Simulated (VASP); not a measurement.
A run of VASP 6.6.1:

File INCAR:

```
  PREC = Accurate
  ENCUT = 600
  EDIFF = 1E-6
  ISMEAR = 0
  SIGMA = 0.1
  LREAL = False
  LASPH = True
  NELM = 60
  ALGO = Fast
  ISIF = 3
  LWAVE = False
  LCHARG = False
  GGA = PE
  IBRION = 2
  NSW = 100
  EDIFFG = -0.005
```

The input KPOINTS:

```
Automatic mesh
0
Gamma
  12 12 12
```

File POSCAR:

```
Ga2Pt
1.0
    0.0000000000      2.9555000000      2.9555000000
    2.9555000000      0.0000000000      2.9555000000
    2.9555000000      2.9555000000      0.0000000000
Ga Pt
2 1
Direct
    0.2500000000      0.2500000000      0.2500000000
    0.7500000000      0.7500000000      0.7500000000
    0.0000000000      0.0000000000      0.0000000000
```

Potentials or basis: VASP PAW PBE potentials, release 64 (Ga_d, Pt).

Launch:

```sh
$ cat potpaw_PBE.64/Ga_d/POTCAR potpaw_PBE.64/Pt/POTCAR > POTCAR
$ mpirun -np 1 vasp_std > vasp.out
```

Hardware: 1 thread of AMD EPYC 9R45 (Zen 5), on a shared host.

Task: How long does it take, and how much memory?

Result: It took 3.6 min on 1 thread of AMD EPYC 9R45 (Zen 5), on a shared host, peak memory 0.25 GiB. Counts: scf iterations 35, k points 72, ion steps 3.
